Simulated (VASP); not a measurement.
# MnS with r2SCAN + U: from relaxation to properties, part 2 of 2

Aim: relax MnS, then compute properties on the relaxed cell. The start cell is built, not measured: it takes the structure of a Materials Project entry for MnSe (space group 225 there), with some of its atoms replaced by other elements, volume scaled by an estimate.

VASP 6.6.1, plane waves and PAW; the level of theory is named at each step.

Still holding for the runs below: The cell holds one magnetic atom, so no antiferromagnetic order fits into it. Experiment finds antiferromagnetic order in this phase (below 150 K, arxiv:1108.4537), so this ferromagnetic run describes another state. The valence top and the conduction bottom belong to opposite spins.

So far, gap on the k-mesh (eV): step 2 (relaxing cell and atoms (r2SCAN + U)) 0.946; step 3 (second relaxation) 0.944; step 6 (density of states (r2SCAN + U)) 0.878. The relaxed cell has a = 5.250 Å (conventional setting).

## Step 7: Bands along the symmetry lines (r2SCAN + U) (run 2) (continued)

Spin down. Electronic bands along the path, in eV, zero at the valence-band top; v1 is the highest filled band, c1 the lowest empty one:

```
          point     v3     v2     v1    c1    c2    c3    c4
              Γ  -1.33  -1.33  -1.33  2.26  2.26  2.26  2.27
0.47 of the way  -3.89  -2.23  -2.23  1.56  2.51  3.24  3.45
              X  -5.29  -2.89  -2.89  0.82  2.81  3.06  3.83
0.53 of the way  -5.03  -3.55  -3.38  1.76  2.92  3.53  3.67
              W  -4.42  -4.42  -3.72  2.96  3.01  3.01  3.58
0.53 of the way  -4.75  -4.34  -3.25  2.32  3.19  3.48  3.60
              K  -4.85  -4.40  -2.91  2.02  3.42  3.59  3.66
0.53 of the way  -4.17  -2.70  -2.32  2.75  2.77  2.94  3.38
              Γ  -1.33  -1.33  -1.33  2.26  2.26  2.26  2.27
0.53 of the way  -4.26  -2.24  -2.24  2.67  2.86  2.86  3.81
              L  -6.02  -2.74  -2.74  3.53  3.53  3.64  4.23
0.47 of the way  -5.66  -3.44  -2.81  3.04  3.47  3.53  4.16
              U  -4.85  -4.40  -2.91  2.02  3.42  3.59  3.66
0.53 of the way  -4.72  -4.33  -3.33  2.40  3.15  3.44  3.60
              W  -4.42  -4.42  -3.72  2.96  3.01  3.01  3.58
0.47 of the way  -5.40  -3.74  -2.98  3.09  3.09  3.62  3.99
              L  -6.02  -2.74  -2.74  3.53  3.53  3.64  4.23
0.47 of the way  -5.66  -3.44  -2.81  3.04  3.47  3.53  4.16
              K  -4.85  -4.40  -2.91  2.02  3.42  3.59  3.66
      jump to U  -4.85  -4.40  -2.91  2.02  3.42  3.59  3.66
0.47 of the way  -5.16  -3.51  -2.90  1.29  3.04  3.34  3.78
              X  -5.29  -2.89  -2.89  0.82  2.81  3.06  3.83
```

Of the projections kept (Mn, S), the largest for each band there; the rest of the weight can lie on other orbitals:

```
point      v3      v2      v1       c1       c2       c3       c4
    Γ  S 0.96  S 0.96  S 0.96  Mn 1.00  Mn 1.00  Mn 1.00  Mn 1.00
    X  S 0.85  S 0.91  S 0.91  Mn 1.00  Mn 1.00  Mn 0.98  Mn 1.00
    W  S 0.84  S 0.84  S 0.74  Mn 1.00  Mn 0.94  Mn 0.94  Mn 0.97
    K  S 0.84  S 0.76  S 0.82  Mn 0.96  Mn 0.98  Mn 0.96  Mn 1.00
    Γ  S 0.96  S 0.96  S 0.96  Mn 1.00  Mn 1.00  Mn 1.00  Mn 1.00
    L  S 0.69  S 0.73  S 0.73  Mn 1.00  Mn 1.00  Mn 0.97   S 0.53
```

The path lowers the gap by 0.06 eV against the mesh alone, so a band edge lies off the mesh.

Spin up: On this path the gap is indirect, 1.29 eV, with the valence top at L and the conduction bottom at X. The least direct gap is 3.49 eV. Spin down: The path shows an indirect gap of 2.15 eV (valence top at Γ, conduction bottom at X). The least direct gap is 3.59 eV.

## Step 8: Elastic tensor by finite strains (r2SCAN + U)

IBRION = 6 with ISIF = 3 strains the cell both ways at fixed fractional positions, and adds the ions' share afterwards from the force constants. Stress converges slowly with the basis, so the cutoff is raised.

Input file INCAR:

```
SYSTEM = MnS
PREC = Accurate
ENCUT = 500
EDIFF = 1E-07
NELM = 100
ISMEAR = 0
SIGMA = 0.05
LREAL = .FALSE.
ALGO = Normal
METAGGA = R2SCAN
LASPH = .TRUE.
ISPIN = 2
MAGMOM = 4.593 0.099
LDAU = .TRUE.
LDAUTYPE = 2
LDAUL = 2 -1
LDAUU = 2 0
LDAUJ = 0 0
LDAUPRINT = 1
LMAXMIX = 4
LORBIT = 11
LWAVE = .FALSE.
LCHARG = .FALSE.
IBRION = 6
NFREE = 2
POTIM = 0.015
ISIF = 3
NSW = 1
```

Input file POSCAR:

```
MnS
1.0
    0.0000000000      2.6248614302      2.6248614302
    2.6248614302      0.0000000000      2.6248614302
    2.6248614302      2.6248614302      0.0000000000
Mn S
1 1
Direct
    0.0000000000      0.0000000000      0.0000000000
    0.5000000000      0.5000000000      0.5000000000
```

Input file KPOINTS:

```
Automatic mesh
0
Gamma
7 7 7
0 0 0
```

Potentials, in the order of the species: Mn_pv and S (PBE family, release 64).

Started as:

```
$ mpirun -np 1 vasp_std
```

It took 21 min on 1 MPI rank of AMD EPYC 7R43, shared host; peak memory 0.18 GiB.

The run was stopped at its time limit, by a STOPCAR file.

More ranks or a longer limit would be the way on.

## Step 9: Band structure (r2SCAN + U), changed input

Levels along the symmetry lines show where the bands peak and cross; KPOINTS_OPT computes them in the converged potential. Some settings are moved from the usual, to see what they do.

Input file INCAR:

```
SYSTEM = MnS
PREC = Accurate
ENCUT = 800
EDIFF = 1E-06
NELM = 100
ISMEAR = 0
SIGMA = 0.05
LREAL = .FALSE.
ALGO = Normal
METAGGA = R2SCAN
LASPH = .FALSE.
ISPIN = 2
MAGMOM = 4.593 0.099
LDAU = .TRUE.
LDAUTYPE = 2
LDAUL = 2 -1
LDAUU = 2 0
LDAUJ = 0 0
LDAUPRINT = 1
LMAXMIX = 4
LORBIT = 11
LWAVE = .FALSE.
LCHARG = .FALSE.
```

POSCAR is that of step 8.

Input file KPOINTS:

```
Automatic mesh
0
Gamma
9 9 9
0 0 0
```

Input file KPOINTS_OPT:

```
Line mode
16
Line-mode
Reciprocal
  0.00000000   0.00000000   0.00000000 GAMMA
  0.50000000   0.00000000   0.50000000 X

  0.50000000   0.00000000   0.50000000 X
  0.50000000   0.25000000   0.75000000 W

  0.50000000   0.25000000   0.75000000 W
  0.37500000   0.37500000   0.75000000 K

  0.37500000   0.37500000   0.75000000 K
  0.00000000   0.00000000   0.00000000 GAMMA

  0.00000000   0.00000000   0.00000000 GAMMA
  0.50000000   0.50000000   0.50000000 L

  0.50000000   0.50000000   0.50000000 L
  0.62500000   0.25000000   0.62500000 U

  0.62500000   0.25000000   0.62500000 U
  0.50000000   0.25000000   0.75000000 W

  0.50000000   0.25000000   0.75000000 W
  0.50000000   0.50000000   0.50000000 L

  0.50000000   0.50000000   0.50000000 L
  0.37500000   0.37500000   0.75000000 K

  0.62500000   0.25000000   0.62500000 U
  0.50000000   0.00000000   0.50000000 X
```

Started as:

```
$ mpirun -np 1 vasp_std
```

Wall time 11 min (1 MPI rank).

The run was cut off at its time limit.

The self-consistent loop had finished, and the limit fell in the path of KPOINTS_OPT; fewer path points or more time would be the way on.

The mesh holds 35 irreducible points against 20.

## Step 10: Summary of results

```json
{
  "relaxed volume": "18.09 Å³/atom",
  "relaxed conventional cell a, b, c": "5.250, 5.250, 5.250 Å",
  "space group after relaxing, within 0.02 Å": "Fm-3m (No. 225)",
  "moment of the cell (7×7×7 mesh)": "5 μB",
  "largest site moment (7×7×7 mesh)": "4.59 μB on Mn1",
  "band gap": "0.822 eV, between opposite spins",
  "gap among the points of the DOS mesh alone, an upper bound": "0.878 eV"
}
```

In words: With r2SCAN + U, MnS relaxes to 18.09 Å³/atom in space group Fm-3m, has a gap of 0.822 eV between states of opposite spin and keeps moments of up to 4.59 μB (7×7×7 mesh). Not obtained: elastic tensor by finite strains (r2SCAN + U), because the run hit its time limit. Not obtained: band structure (r2SCAN + U), changed input, because the run hit its time limit. Bands along the symmetry lines (r2SCAN + U), spin up: The path shows an indirect gap of 1.29 eV (valence top at L, conduction bottom at X). The least direct gap is 3.49 eV. Bands along the symmetry lines (r2SCAN + U), spin down: On this path the gap is indirect, 2.15 eV, with the valence top at Γ and the conduction bottom at X. The least direct gap is 3.59 eV. Bands along the symmetry lines (r2SCAN + U), try 2, spin up: On this path the gap is indirect, 1.29 eV, with the valence top at L and the conduction bottom at X. The least direct gap is 3.49 eV. Bands along the symmetry lines (r2SCAN + U), try 2, spin down: The path shows an indirect gap of 2.15 eV (valence top at Γ, conduction bottom at X). The least direct gap is 3.59 eV. Semilocal functionals usually underestimate gaps. Only the typed magnetic starts were tried, so the magnetic ground state may differ and with it the other results. Only ferromagnetic starts were used, while the crystal orders antiferromagnetically, so what depends on the order belongs to another state. No search among competing phases was made. All values are for a static lattice at zero temperature.

Computed beside measured:

```
              quantity  measured   r2SCAN, DFT+U
lattice constant a (Å)     5.224  5.250 (+0.5 %)
```

Measured values from arxiv:2101.01947 (2021).

How well it matches: The lattice constant a is off by +0.5 %. The runs are ferromagnetic and the sample is antiferromagnetic, so the match is not graded. Zero-point motion and thermal expansion are not in the computed lattice constants.

[Lines on the potential files, build, host, timing and source positions are cut from VASP's logs without a mark.]

[Logs are printed without paths, hosts, clocks, repeated set-up lines and the standing remarks that a program may print on its own settings, such as how far it seeks lower states.]

[Hosts, paths, dates, database ids (printed as entryN), source tags and the programs' standing remarks are cut or masked in the printed files.]

[A measured line is paired with the nearest computed mode of its activity, which favours agreement.]

[In band tables of VASP the shares of atoms and orbitals are scaled to a sum of 1 inside the atoms' spheres.]
